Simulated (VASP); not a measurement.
# TaRu (Cmmm) in VASP: single point with r2SCAN

Aim: the single point of TaRu with r2SCAN.

Program: VASP 6.6.1. These are calculated values, not measurements. Logs are shortened: lines on timing, memory, paths and dates and some standing lists are left out, and cuts for length are marked.

### 1 The cell of the first run

The structure is orthorhombic, space group Cmmm (No. 65). Conventional cell: a = 4.389 Å, b = 4.625 Å, c = 3.187 Å, α = 90.00°, β = 90.00°, γ = 90.00°. Within 3.6 Å of Ta (site symmetry mmm) lie 8 Ru at 2.71 to 2.81 Å and 6 Ta at 3.19 Å. Within 3.6 Å of Ru (site symmetry mmm) lie 8 Ta at 2.71 to 2.81 Å and 6 Ru at 3.19 Å.

### 2 Single point, r2SCAN (strain +0.0525 x Voigt [0, 0, 0, 0, 0, 1])

POSCAR reads:

```
TaRu
1.0
    3.1870000000      0.0836587500      0.0000000000
    0.0836587500      3.1870000000      0.0000000000
    0.0000000000      0.0000000000      3.1870000000
Ta Ru
1 1
Direct
    0.5000000000      0.5000000000      0.5000000000
    0.0000000000      0.0000000000      0.0000000000
```

INCAR.step1 reads:

```
SYSTEM = TaRu
PREC = Accurate
ENCUT = 520
ISMEAR = 0
SIGMA = 0.15
LREAL = .FALSE.
LASPH = .TRUE.
NELM = 60
NBANDS = 20
GGA = PE
ALGO = Normal
EDIFF = 1E-4
LWAVE = .TRUE.
LCHARG = .FALSE.
```

INCAR.step2 reads:

```
SYSTEM = TaRu
PREC = Accurate
ENCUT = 520
EDIFF = 1E-6
ISMEAR = 0
SIGMA = 0.15
LREAL = .FALSE.
LASPH = .TRUE.
NELM = 60
ALGO = Normal
ISIF = 2
LWAVE = .FALSE.
LCHARG = .FALSE.
METAGGA = R2SCAN
LMIXTAU = .TRUE.
NBANDS = 20
ISTART = 1
```

KPOINTS reads:

```
Automatic mesh
0
G
  16 16 16
  0 0 0
```

Potentials or basis: VASP PAW PBE potentials, release 64 (Ta_pv, Ru_pv).

The run is started by

```console
$ cat potpaw_PBE.64/Ta_pv/POTCAR potpaw_PBE.64/Ru_pv/POTCAR > POTCAR
$ cp INCAR.step1 INCAR
$ mpirun -np 1 vasp_std > vasp.out
$ cp INCAR.step2 INCAR
$ mpirun -np 1 vasp_std > vasp.out
```

OUTCAR:

```text
SYSTEM = TaRu
   PREC = Accurate
   ENCUT = 520
   EDIFF = 1E-6
   ISMEAR = 0
   LREAL = .FALSE.
   LASPH = .TRUE.
   NELM = 60
   ISIF = 2
   METAGGA = R2SCAN
   ISTART = 1

 ion  position               nearest neighbor table
   1  0.500  0.500  0.500-   2 2.71   2 2.71   2 2.71   2 2.71   2 2.81   2 2.81   2 2.81   2 2.81

   2  0.000  0.000  0.000-   1 2.71   1 2.71   1 2.71   1 2.71   1 2.81   1 2.81   1 2.81   1 2.81

  LATTYP: Found a base centered orthorhombic cell.
 ALAT       =     4.3887872844
 B/A-ratio  =     1.0539152760
 C/A-ratio  =     0.7261687098

  Lattice vectors:

 A1 = (  -0.0836587500,  -3.1870000000,   0.0000000000)
 A2 = (   3.1870000000,   0.0836587500,   0.0000000000)
 A3 = (   0.0000000000,   0.0000000000,   3.1870000000)

Analysis of symmetry for initial positions (statically):
=====================================================================
 Subroutine PRICEL returns:
 Original cell was already a primitive cell.

 Routine SETGRP: Setting up the symmetry group for a
 base centered orthorhombic supercell.

 Subroutine GETGRP returns: Found  8 space group operations
 (whereof  8 operations were pure point group operations)
 out of a pool of  8 trial point group operations.

The static configuration has the point symmetry D_2h.

Analysis of symmetry for dynamics (positions and initial velocities):
=====================================================================
 Subroutine PRICEL returns:
 Original cell was already a primitive cell.

 Routine SETGRP: Setting up the symmetry group for a
 base centered orthorhombic supercell.

 Subroutine GETGRP returns: Found  8 space group operations
 (whereof  8 operations were pure point group operations)
 out of a pool of  8 trial point group operations.

The dynamic configuration has the point symmetry D_2h.

 Subroutine INISYM returns: Found  8 space group operations
 (whereof  8 operations are pure point group operations),
 and found     1 'primitive' translations

----------------------------------------------------------------------------------------

                                     Primitive cell

  volume of cell :      32.3480

  direct lattice vectors                    reciprocal lattice vectors
     3.187000000  0.083658750  0.000000000     0.313991069 -0.008242266  0.000000000
     0.083658750  3.187000000  0.000000000    -0.008242266  0.313991069  0.000000000
     0.000000000  0.000000000  3.187000000     0.000000000  0.000000000  0.313774710

  length of vectors
     3.188097832  3.188097832  3.187000000     0.314099230  0.314099230  0.313774710
[... 80 lines left out ...]
   NELM   =     60;   NELMIN=  2; NELMDL=  0     # of ELM steps
   EDIFF  = 0.1E-05   stopping-criterion for ELM
   LREAL  =      F    real-space projection
   EDIFFG = 0.1E-04   stopping-criterion for IOM
   NSW    =      0    number of steps for IOM
   IBRION =     -1    ionic relax: 0-MD 1-quasi-New 2-CG
   NFREE  =      0    steps in history (QN), initial steepest desc. (CG)
   ISIF   =      2    stress and relaxation
   ISYM   =      2    0-nonsym 1-usesym 2-fastsym
   POTIM  = 0.5000    time-step for ionic-motion
   TEBEG  =    0.0;   TEEND  =   0.0 temperature during run
   PSTRESS=    0.0 pullay stress
   NELECT =      25.0000    total number of electrons
   NUPDOWN=      -1.0000    fix difference up-down
   EMIN   =  10.00;   EMAX   =-10.00  energy-range for DOS
   EFERMI =   0.00;   METHOD = LEGACY
   ISMEAR =     0;   SIGMA  =   0.15  broadening in eV -4-tet -1-fermi 0-gaus
   EFERMI_NEDOS =   21; number of points for ismear=-14 and -15
   IALGO  =     38    algorithm
   IMIX   =      4    mixing-type and parameters
     AMIX     =   0.40;   BMIX     =  1.00
     AMIX_MAG =   1.60;   BMIX_MAG =  1.00
  volume/ion in A,a.u.               =      16.17       109.15
  Fermi-wavevector in a.u.,A,eV,Ry     =   1.502355  2.839039 30.709308  2.257070
  Thomas-Fermi vector in A             =   2.613606
   LORBIT       =      0    0 simple, 1 ext, 2 COOP (PROOUT), +10 PAW based schemes
   METAGGA = R2SCAN    functional components
   LHFCALC =     F    Hartree Fock is set to
   AEXX    =    0.0000 exact exchange contribution
   IVDW    =     0    specifies the selected vdW correction
   LEPSILON=     F    determine dielectric tensor
   LRPA    =     F    only Hartree local field effects (RPA)
 non-spin polarized calculation
 Gauss-broadening in eV      SIGMA  =   0.15
  energy-cutoff  :      520.00
  volume of cell :       32.35
 maximum number of plane-waves:       890
   NGX = 11   NGY = 11   NGZ = 11

 number of electron      24.9999995 magnetization

 Free energy of the ion-electron system (eV)
  ---------------------------------------------------
  ext. energy  EPLUGINS =         0.00000000
  ---------------------------------------------------
  free energy    TOTEN  =       -74.60586471 eV

  energy without entropy =      -74.56904696  energy(sigma->0) =      -74.58745583

 E-fermi :   9.2921     XC(G=0): -14.3383

 val. band max:        9.2913775099   @ k =   0.1250   0.0625   0.2500
 cond. band min:       9.2921458913   @ k =  -0.2500   0.2500   0.0000
 fundamental gap:      0.0007683815
 Fermi energy:         9.2921092935

 k-point     1 :       0.0000    0.0000    0.0000
  band No.  band energies     occupation
      1     -35.3986      2.00000
      2     -35.3541      2.00000
      3     -35.3106      2.00000
      4     -27.1268      2.00000
      5     -27.1088      2.00000
      6     -27.1011      2.00000
[... 541 lines left out ...]
     19      17.6946      0.00000
     20      17.8613      0.00000

 [... further k-points ...]

------------------------ aborting loop because EDIFF is reached ----------------------------------------

  FORCE on cell =-STRESS in cart. coord.  units (eV):
  Direction    XX          YY          ZZ          XY          YZ          ZX
  --------------------------------------------------------------------------------------
  -------------------------------------------------------------------------------------
  Total       -1.2223292     -1.2223292     -1.2320928     -0.8036657      0.0000000      0.0000000
  in kB      -60.5413257    -60.5413257    -61.0249112    -39.8051416      0.0000000      0.0000000
  external PRESSURE =     -60.7025209 kB  Pullay stress =       0.0000000 kB

 VOLUME and BASIS-vectors are now :
 -----------------------------------------------------------------------------
  energy-cutoff  :      520.00
  volume of cell :       32.35
      direct lattice vectors                 reciprocal lattice vectors
     3.187000000  0.083658750  0.000000000     0.313991069 -0.008242266  0.000000000
     0.083658750  3.187000000  0.000000000    -0.008242266  0.313991069  0.000000000
     0.000000000  0.000000000  3.187000000     0.000000000  0.000000000  0.313774710

 POSITION                                       TOTAL-FORCE (eV/Angst)
 -----------------------------------------------------------------------------------
      1.63533      1.63533      1.59350         0.000000      0.000000      0.000000
      0.00000      0.00000      0.00000        -0.000000      0.000000      0.000000
 -----------------------------------------------------------------------------------
    total drift:                                0.000000      0.000000     -0.000000

  FREE ENERGIE OF THE ION-ELECTRON SYSTEM (eV)
  ---------------------------------------------------
  free  energy   TOTEN  =       -74.6058647059 eV

  energy  without entropy=      -74.5690469571  energy(sigma->0) =      -74.58745583
```

OUTCAR.step1:

```text
SYSTEM = TaRu
   PREC = Accurate
   ENCUT = 520
   ISMEAR = 0
   LREAL = .FALSE.
   LASPH = .TRUE.
[... 776 lines left out ...]
      1.63533      1.63533      1.59350        -0.000000      0.000000      0.000000
      0.00000      0.00000      0.00000         0.000000      0.000000      0.000000
 -----------------------------------------------------------------------------------
    total drift:                                0.000000      0.000000     -0.000000

  FREE ENERGIE OF THE ION-ELECTRON SYSTEM (eV)
  ---------------------------------------------------
  free  energy   TOTEN  =       -21.5795039171 eV

  energy  without entropy=      -21.5415321690  energy(sigma->0) =      -21.56051804
```

OSZICAR.step1:

```text
N       E                     dE             d eps       ncg     rms          rms(c)
DAV:   1     0.228946938827E+03    0.22895E+03   -0.14166E+04 26288   0.128E+03
DAV:   2    -0.170946804350E+02   -0.24604E+03   -0.24080E+03 28788   0.395E+02
DAV:   3    -0.226901604645E+02   -0.55955E+01   -0.55352E+01 30964   0.611E+01
DAV:   4    -0.227326649363E+02   -0.42504E-01   -0.42411E-01 31048   0.538E+00
DAV:   5    -0.227333686602E+02   -0.70372E-03   -0.70332E-03 32248   0.607E-01    0.170E+01
DAV:   6    -0.217939068069E+02    0.93946E+00   -0.13033E+00 29884   0.104E+01    0.707E+00
DAV:   7    -0.216365521620E+02    0.15735E+00   -0.89574E-01 29616   0.610E+00    0.211E+00
DAV:   8    -0.215830024447E+02    0.53550E-01   -0.30223E-01 29924   0.302E+00    0.667E-01
DAV:   9    -0.215795325399E+02    0.34699E-02   -0.82056E-03 30544   0.776E-01    0.214E-01
DAV:  10    -0.215795039171E+02    0.28623E-04   -0.30587E-04 30960   0.159E-01
   1 F= -.21579504E+02 E0= -.21560518E+02  d E =-.379717E-01
```

Wall time 49 min (1 thread of Intel Xeon 8259CL, shared host); peak memory 0.47 GiB.

Results:

| Item | Value |
| --- | --- |
| Free energy | -74.6059 eV |
| Pressure | -6.1 GPa |
| Band gap on the k mesh | zero (an odd number of electrons rules out a gap without spin polarisation) |

Caveat: the cell differs from its parent crystal (strain +0.0525 x Voigt [0, 0, 0, 0, 0, 1]); the cell stands under tension; the PAW data sets were made with another functional, which shifts forces and pressure a little; spin-orbit coupling is left out, which moves the levels of the heavy elements.
